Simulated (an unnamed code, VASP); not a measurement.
## Cross-check of Si113Ge28 (amorphous Si0.8Ge0.2) between VASP and the unnamed code

Aim: how closely do two programs agree when they are given the same cell, functional and k mesh? Of the first pair: The structure shown is the start of the unnamed-code relaxation below; VASP solves that cell, so the two are compared at the walk's first step.

Program: the unnamed code. Level of theory: plane waves, with VASP 6.6.1 beside it; LDA. Results are calculated unless marked as measured.

### 1. The structure

The cell holds 141 atoms: 113 Si and 28 Ge. Cell: a = 14.258 Å, b = 13.899 Å, c = 14.394 Å, α = 90.1°, β = 89.8°, γ = 90.9°. As first built, before any earlier steps moved the atoms or strained the cell (in the runner's words): 141 atoms (113 Si, 28 Ge) placed at random at 2.91 g/cm^3, melted at 3500 K for 10 ps at fixed volume with the Tersoff potential (Tersoff, Phys. Rev. B 39, 5566 (1989)). Quenched from 3500 K to 300 K at 10 K/ps and fixed volume, held 5 ps, then minimised at fixed cell.

### 2. The unnamed code: relaxation, LDA

The unnamed code runs on its default PAW (the set named soft_2) files.

The two programs are compared at the cell with which this relaxation starts, whose forces are those of its first step.

input.yaml

```yaml
crystal:
  lattice:
    - [14.25743, -0.10872, 0.02878]
    - [-0.10981, 13.89808, -0.0163]
    - [0.02907, -0.0163, 14.39381]
  atoms:
    - { symbol: Si, position: [0.07684, 0.12939, 0.39625] }
    - { symbol: Si, position: [0.1104, 0.64914, 0.41799] }
    - { symbol: Si, position: [0.57225, 0.59474, 0.59647] }
    - { symbol: Si, position: [0.05423, 0.28333, 0.33204] }
    - { symbol: Si, position: [0.7543, 0.93128, 0.21093] }
    - { symbol: Si, position: [0.44151, 0.84378, 0.987] }
    - { symbol: Si, position: [0.90272, 0.33261, 0.28806] }
    - { symbol: Si, position: [0.09081, 0.09523, 0.70262] }
    - { symbol: Si, position: [0.30396, 0.08077, 0.95944] }
    - { symbol: Si, position: [0.16827, 0.32718, 0.22552] }
    - { symbol: Si, position: [0.34493, 0.09221, 0.80269] }
    - { symbol: Si, position: [0.4285, 0.62803, 0.38408] }
    - { symbol: Si, position: [0.83558, 0.35987, 0.55223] }
    - { symbol: Si, position: [0.31913, 0.37556, 0.97446] }
    - { symbol: Si, position: [0.1401, 0.05258, 0.96263] }
    - { symbol: Si, position: [0.169, 0.92479, 0.18445] }
    - { symbol: Si, position: [0.60354, 0.77862, 0.60888] }
    - { symbol: Si, position: [0.71711, 0.05688, 0.31254] }
    - { symbol: Si, position: [0.23095, 0.75613, 0.5573] }
    - { symbol: Si, position: [0.65517, 0.19767, 0.24187] }
    - { symbol: Si, position: [0.11786, 0.82317, 0.43412] }
    - { symbol: Si, position: [0.17422, 0.80855, 0.06898] }
    - { symbol: Si, position: [0.88901, 0.10458, 0.87649] }
    - { symbol: Si, position: [0.96104, 0.71708, 0.61833] }
    - { symbol: Si, position: [0.46385, 0.20801, 0.28469] }
    - { symbol: Si, position: [0.44653, 0.2842, 0.64374] }
    - { symbol: Si, position: [0.527, 0.49366, 0.34923] }
    - { symbol: Si, position: [0.96238, 0.98507, 0.6468] }
    - { symbol: Si, position: [0.2652, 0.57786, 0.21852] }
    - { symbol: Si, position: [0.61088, 0.93461, 0.54122] }
[... 105 atom lines left out ...]
    - { symbol: Ge, position: [0.26603, 0.50473, 0.72516] }
    - { symbol: Ge, position: [0.23745, 0.67821, 0.88276] }
    - { symbol: Ge, position: [0.70593, 0.99043, 0.77331] }
    - { symbol: Ge, position: [0.68624, 0.29137, 0.59623] }
    - { symbol: Ge, position: [0.07698, 0.6667, 0.06322] }
    - { symbol: Ge, position: [0.68575, 0.34857, 0.00377] }
kpoints:
  mp_grid: { grid: [1, 1, 1] }
hamiltonian:
  xc: lda
scf:
  occupations: { method: fermi_dirac, width: 0.025 }
output:
  forces: true
  eigenvalues: true
  stress: true
relax:
  f_tol: 0.05
  max_steps: 70
```

On the command line:

```bash
> dft run input.yaml --threads 8 --pin off --max-ram 15872MiB --backend cpu --events-out ev --progress --plain --runs-dir out
```

Numbers of over 12 decimals in the logs are rounded to 6 here.

The program printed:

```text
Warning: output.stress: scf.convergence.dr2_threshold = 1e-7 eV (the SCF's general default) is looser than the 1.08e-8 eV advised for a printed stress (1e-10 eV for each atom of the cell: 141, of which 108 are counted). What an SCF threshold leaves in a stress goes as its square root, and in the free energy as the threshold itself, and one threshold admits the most on a small cell: [figures from the program's tests c [...]
Engine: dft, aarch64-unknown-linux-gnu
Pseudopotentials: kind: paw
Pseudopotential: Si, paw, valence charge 4, recommended cutoff 420 eV (normal), Si.paw
Pseudopotential: Ge, paw, valence charge 14, recommended cutoff 420 eV (normal), Ge.paw
Functional definition: SPW92
  exchange = slater_x
  correlation = pw_c
Crystal: 141 atoms, lattice volume = 2851.959 Å³
Basis set: ecut = 420 eV, 55761 PW (Γ)
Bands: 563, of which v1, the nominal top of the filled ones, is band 422 counted from 1 (421 counted from 0)
Symmetry: 1 space group operations
Space group: P1 (ITA 1), of the structure as read, at distance tolerance 1.4e-4 Å
k-points: 1
Non-local potential: Si, projectors of the file, l = 0: 2, l = 1: 2, l = 2: 2
Non-local potential: Ge, projectors of the file, l = 0: 2, l = 1: 2, l = 2: 3, l = 3: 1
PAW form: soft (Blöchl's): semilocal exchange-correlation on the pseudo side does not see the compensation charge
PAW frozen core: Si, regenerated for the run's functional, and the local potential with it (the file was generated under x = pbe(κ = 0.804, μ = 0.219515), c = pbe(β = 0.066725))
PAW frozen core: Ge, regenerated for the run's functional, and the local potential with it (the file was generated under x = pbe(κ = 0.804, μ = 0.219515), c = pbe(β = 0.066725))
PAW one-centre angular grid: Si, 110 points (default); XC on 64 Gauss nodes
PAW one-centre angular grid: Ge, 590 points (default); XC on 64 Gauss nodes
Initial density: superposition of atomic densities (neutral atoms: chi_scale 0, normalization atom), corrected by the library's trained network
Initial wavefunctions: pseudopotential atomic-orbital guess
Functional: x = slater, c = lda
SCF iter   1: F=—  HF=-186786.828928 eV  |F-HF|=—  |Δ(HF+E_count)|=         —  Δρ=4.92e-3  dr2=1.19e0  ethr=1.77e-3  ⟨swp⟩=6.0  Hψ=2354  notcnv=0  defer=49
preconditioner: auto → Resta (q_TF=auto, 2.227 Å⁻¹)  ε∞=5.6  [insulator: Δε(μ)=0.275 eV  Ē_g=7.691 eV  σ=0.025 eV  W_gap=0.99  n_scr=506 (ndim 8)  ℏωp=16.5 eV  f_vac=0.005  D(μ)=0.67/eV (n_scr^D=0)  ε∞_Penn≈5.6]
SCF iter   2: F=—  HF=-186786.602346 eV  |F-HF|=—  |Δ(HF+E_count)|=   2.27e-1  Δρ=2.66e-3  dr2=2.71e-1  ethr=1.41e-4  ⟨swp⟩=2.0  Hψ=657  notcnv=0  defer=108
SCF iter   3: F=—  HF=-186786.532704 eV  |F-HF|=—  |Δ(HF+E_count)|=   6.96e-2  Δρ=3.89e-4  dr2=6.22e-3  ethr=3.21e-5  ⟨swp⟩=2.0  Hψ=642  notcnv=0  defer=120
SCF iter   4: F=—  HF=-186786.532404 eV  |F-HF|=—  |Δ(HF+E_count)|=   3.00e-4  Δρ=1.26e-4  dr2=5.80e-4  ethr=7.36e-7  ⟨swp⟩=2.0  Hψ=985  notcnv=0  defer=120
SCF iter   5: F=—  HF=-186786.532142 eV  |F-HF|=—  |Δ(HF+E_count)|=   2.63e-4  Δρ=5.54e-5  dr2=1.02e-4  ethr=6.87e-8  ⟨swp⟩=2.0  Hψ=865  notcnv=0  defer=120
SCF iter   6: F=-186786.532106 eV  HF=-186786.532106 eV  |F-HF|=4.02e-7  |Δ(HF+E_count)|=   3.53e-5  Δρ=1.60e-5  dr2=1.50e-5  ethr=7.41e-9  ⟨swp⟩=11.0  Hψ=2710  notcnv=0
SCF 1 converged in 6 iterations: F = -186786.532106 eV  dr2 = 1.50e-5
  greatest PAW one-centre occupation: 0.998 electrons in one spin orbital (limit 2), on the Ge atom at site 125 (counted from 0), in its partial waves of l = 2
relax step   1: F+E_penalty+E_count = -186786.53210577 eV  Δ(F+E_penalty+E_count) = +0.000e0 eV  max|allowed force component| = 1.346e-1 eV/Å  Δτ_max = 0.0000 Å  (6 SCF iters, dr2 threshold 6.25e-5 eV, accepted)
Initial density: handed on by an earlier stage of this run
Initial wavefunctions: those handed on with the density
iter 1 solved again at ethr=1.41e-6 eV; its pass at ethr=3.10e-3 eV (dr2=1.19e-2 eV) is discarded
[...]
- { symbol: Si, position: [0.163971, 0.415849, 0.974483] }
    - { symbol: Si, position: [0.851102, 0.076822, 0.563647] }
    - { symbol: Si, position: [0.484118, 0.875075, 0.832971] }
    - { symbol: Si, position: [0.575773, 0.783493, 0.058111] }
    - { symbol: Si, position: [0.803140, 0.802057, 0.303671] }
    - { symbol: Si, position: [0.516739, 0.967799, 0.411867] }
    - { symbol: Si, position: [0.860392, 0.495941, 0.838336] }
    - { symbol: Si, position: [0.522722, 0.662988, 0.162118] }
    - { symbol: Si, position: [0.277999, 0.682606, 0.348441] }
    - { symbol: Si, position: [0.423364, 0.630688, 0.542686] }
    - { symbol: Si, position: [0.744719, 0.988812, 0.462128] }
    - { symbol: Si, position: [0.057171, 0.355221, 0.716554] }
    - { symbol: Si, position: [0.676211, 0.347272, 0.316177] }
    - { symbol: Si, position: [0.821753, 0.623476, 0.596150] }
    - { symbol: Si, position: [0.788028, 0.619248, 0.077684] }
    - { symbol: Si, position: [0.279016, 0.432104, 0.297087] }
    - { symbol: Si, position: [0.376042, 0.616474, 0.103366] }
    - { symbol: Si, position: [0.00500472, 0.574675, 0.824001] }
    - { symbol: Si, position: [0.770130, 0.084034, 0.992598] }
    - { symbol: Si, position: [0.854019, 0.109031, 0.392760] }
    - { symbol: Si, position: [0.321483, 0.114217, 0.288153] }
    - { symbol: Si, position: [0.585095, 0.341356, 0.718949] }
    - { symbol: Si, position: [0.351608, 0.392433, 0.817470] }
    - { symbol: Si, position: [0.107215, 0.366300, 0.459669] }
[...]
- { symbol: Si, position: [0.498715, 0.037008, 0.797254] }
    - { symbol: Si, position: [0.087051, 0.411911, 0.115020] }
    - { symbol: Si, position: [0.135921, 0.800189, 0.820970] }
    - { symbol: Si, position: [0.115693, 0.072641, 0.120330] }
    - { symbol: Si, position: [0.658026, 0.661270, 0.981413] }
    - { symbol: Si, position: [0.623795, 0.089615, 0.901091] }
    - { symbol: Si, position: [0.603733, 0.928436, 0.144832] }
    - { symbol: Si, position: [0.886733, 0.245432, 0.147564] }
    - { symbol: Ge, position: [0.421102, 0.359906, 0.358344] }
    - { symbol: Ge, position: [0.630336, 0.827306, 0.767441] }
    - { symbol: Ge, position: [0.102231, 0.636225, 0.585896] }
    - { symbol: Ge, position: [0.571948, 0.058128, 0.646320] }
    - { symbol: Ge, position: [0.975281, 0.024018, 0.314395] }
    - { symbol: Ge, position: [0.988062, 0.735378, 0.779340] }
    - { symbol: Ge, position: [0.232563, 0.187119, 0.168154] }
    - { symbol: Ge, position: [0.541968, 0.070076, 0.058467] }
    - { symbol: Ge, position: [0.882112, 0.365371, 0.732796] }
    - { symbol: Ge, position: [0.528763, 0.739693, 0.309001] }
    - { symbol: Ge, position: [0.203500, 0.501131, 0.434102] }
    - { symbol: Ge, position: [0.472668, 0.522145, 0.847813] }
    - { symbol: Ge, position: [0.001085, 0.161585, 0.543984] }
    - { symbol: Ge, position: [0.804695, 0.220380, 0.788888] }
    - { symbol: Ge, position: [0.378070, 0.794788, 0.732753] }
    - { symbol: Ge, position: [0.312599, 0.506573, 0.562377] }
    - { symbol: Ge, position: [0.950037, 0.355958, 0.034625] }
    - { symbol: Ge, position: [0.651774, 0.259023, 0.857857] }
    - { symbol: Ge, position: [0.820534, 0.466487, 0.998412] }
    - { symbol: Ge, position: [0.737566, 0.742121, 0.509546] }
    - { symbol: Ge, position: [0.998483, 0.603576, 0.303974] }
    - { symbol: Ge, position: [0.051744, 0.314397, 0.890016] }
    - { symbol: Ge, position: [0.264887, 0.505025, 0.724948] }
    - { symbol: Ge, position: [0.236618, 0.678099, 0.883305] }
    - { symbol: Ge, position: [0.705758, 0.990820, 0.773068] }
    - { symbol: Ge, position: [0.686910, 0.290698, 0.595911] }
    - { symbol: Ge, position: [0.077005, 0.666813, 0.063709] }
    - { symbol: Ge, position: [0.686221, 0.348816, 0.00386229] }
```

Run time: 88 s. Hardware: 8 threads of Arm Neoverse V1, shared host; peak memory 3.9 GiB.

Reading the cycles: dr2 is the Hartree energy of the density residual (eV), the measure of convergence; HF is the Harris–Foulkes estimate of the energy, which meets the free energy F at convergence.

### 3. VASP: single point, LDA, start cell, pair 1

The same cell, functional (in two slightly different forms), mesh and smearing now go to VASP, with its own data sets.

Lines of VASP's logs that name or quote its potential files are left out.

INCAR

```
SYSTEM = Si113Ge28
PREC = Accurate
ENCUT = 410
EDIFF = 1E-06
NELM = 120
ISMEAR = -1
SIGMA = 0.025
LREAL = Auto
ALGO = Normal
GGA = PW92
NBANDS = 520
LORBIT = 11
LWAVE = .FALSE.
LCHARG = .FALSE.
ISIF = 2
LASPH = .TRUE.
GGA_COMPAT = .FALSE.
EFERMI = MIDGAP
```

POSCAR

```
Si113Ge28
1.0
   14.2574300000     -0.1087200000      0.0287800000
   -0.1098100000     13.8980800000     -0.0163000000
    0.0290700000     -0.0163000000     14.3938100000
Si Ge
113 28
Direct
    0.0768434248      0.1293929259      0.3962465498
    0.1104007632      0.6491411798      0.4179924334
    0.5722468118      0.5947395029      0.5964734140
    0.0542285471      0.2833274827      0.3320425614
    0.7542967056      0.9312829743      0.2109289516
    0.4415075660      0.8437776120      0.9869969791
    0.9027187977      0.3326098944      0.2880572478
    0.0908110518      0.0952308260      0.7026172167
    0.3039593241      0.0807726893      0.9594380255
    0.1682681762      0.3271797320      0.2255198777
    0.3449283426      0.0922130587      0.8026906035
    0.4284993151      0.6280325760      0.3840820964
    0.8355828713      0.3598731585      0.5522316786
    0.3191327423      0.3755612186      0.9744631204
    0.1401016754      0.0525772435      0.9626308033
    0.1689988367      0.9247881763      0.1844480552
    0.6035379608      0.7786213212      0.6088812972
    0.7171110532      0.0568825888      0.3125432898
    0.2309483690      0.7561326964      0.5573005527
    0.6551724414      0.1976728346      0.2418724580
    0.1178594261      0.8231705254      0.4341189501
    0.1742166330      0.8085480285      0.0689786358
    0.8890104473      0.1045784734      0.8764891928
    0.9610405179      0.7170820077      0.6183303580
    0.4638469868      0.2080121754      0.2846877291
    0.4465317034      0.2842004004      0.6437406972
    0.5269993489      0.4936572427      0.3492320360
    0.9623801698      0.9850693665      0.6468029889
    0.2652022787      0.5778636051      0.2185166162
    0.6108811905      0.9346065736      0.5412224370
[... 105 atom lines left out ...]
    0.2660327854      0.5047274977      0.7251568997
    0.2374489811      0.6782091115      0.8827628701
    0.7059322001      0.9904284509      0.7733065293
    0.6862431252      0.2913731160      0.5962284694
    0.0769824700      0.6666964064      0.0632182581
    0.6857523846      0.3485673150      0.0037686821
```

KPOINTS

```
Automatic mesh
0
Gamma
1 1 1
0 0 0
```

The projector-augmented-wave data sets are Si and Ge_d (LDA family, release 64).

On the command line:

```bash
> export OMP_NUM_THREADS=3
> mpirun -np 1 vasp_gam
```

The program printed:

```text
[banner, memory and clock lines left out]
running    1 mpi-ranks, on    1 nodes
[...]
Offloading initialized ...    1 GPUs detected
[...]
|                                                                             |
|               ----> ADVICE to this user running VASP <----                  |
|                                                                             |
|     You enforced a specific xc type in the INCAR file but a different       |
|     [... a line on the potential file left out ...]
|     I HOPE YOU KNOW WHAT YOU ARE DOING!                                     |
|                                                                             |

 LDA part: xc-table for (Slater(with rela. corr.)+PW92), standard interpolation
 POSCAR, INCAR and KPOINTS ok, starting setup
[...]
entering main loop
       N       E                     dE             d eps       ncg     rms          rms(c)
DAV:   1     0.142112898044E+05    0.14211E+05   -0.25966E+05  1152   0.249E+03
DAV:   2     0.237359237993E+04   -0.11838E+05   -0.11466E+05  1040   0.674E+02
DAV:   3    -0.393323452744E+03   -0.27669E+04   -0.25874E+04  1216   0.223E+02
DAV:   4    -0.784258569095E+03   -0.39094E+03   -0.37277E+03  1312   0.857E+01
[...]
DAV:  15    -0.787686445172E+03   -0.81965E-05   -0.21558E-04  1488   0.333E-02    0.261E-02
DAV:  16    -0.787686445344E+03   -0.17210E-06   -0.22247E-05  1184   0.131E-02    0.105E-02
DAV:  17    -0.787686445314E+03    0.30013E-07   -0.49340E-06   808   0.902E-03
   1 F= -.78768645E+03 E0= -.78768409E+03  d E =-.470068E-02
```

Hardware: 1 × NVIDIA H100 80GB HBM3 (shared with other runs) with 1 MPI rank × 3 threads of AMD EPYC 7R13 (Zen 3), shared host.

Parts of OUTCAR (step 3):

```text
  FREE ENERGIE OF THE ION-ELECTRON SYSTEM (eV)
  ---------------------------------------------------
  free  energy   TOTEN  =      -787.6864453137 eV

  energy  without entropy=     -787.6817446298  energy(sigma->0) =     -787.68409497
```

The run ends at a pressure of -0.94 GPa, with forces up to 0.15 eV/Å.

(Part 1 of 2 ends here.)

[Lines on the potential files, build, host, timing and source positions are cut from VASP's logs without a mark.]

[Logs are printed without paths, hosts, clocks, repeated set-up lines and the standing remarks that a program may print on its own settings, such as how far it seeks lower states.]

[Hosts, paths, dates, database ids (printed as entryN), source tags and the programs' standing remarks are cut or masked in the printed files.]

[VASP runs that did not converge can be left out without a line of their own.]
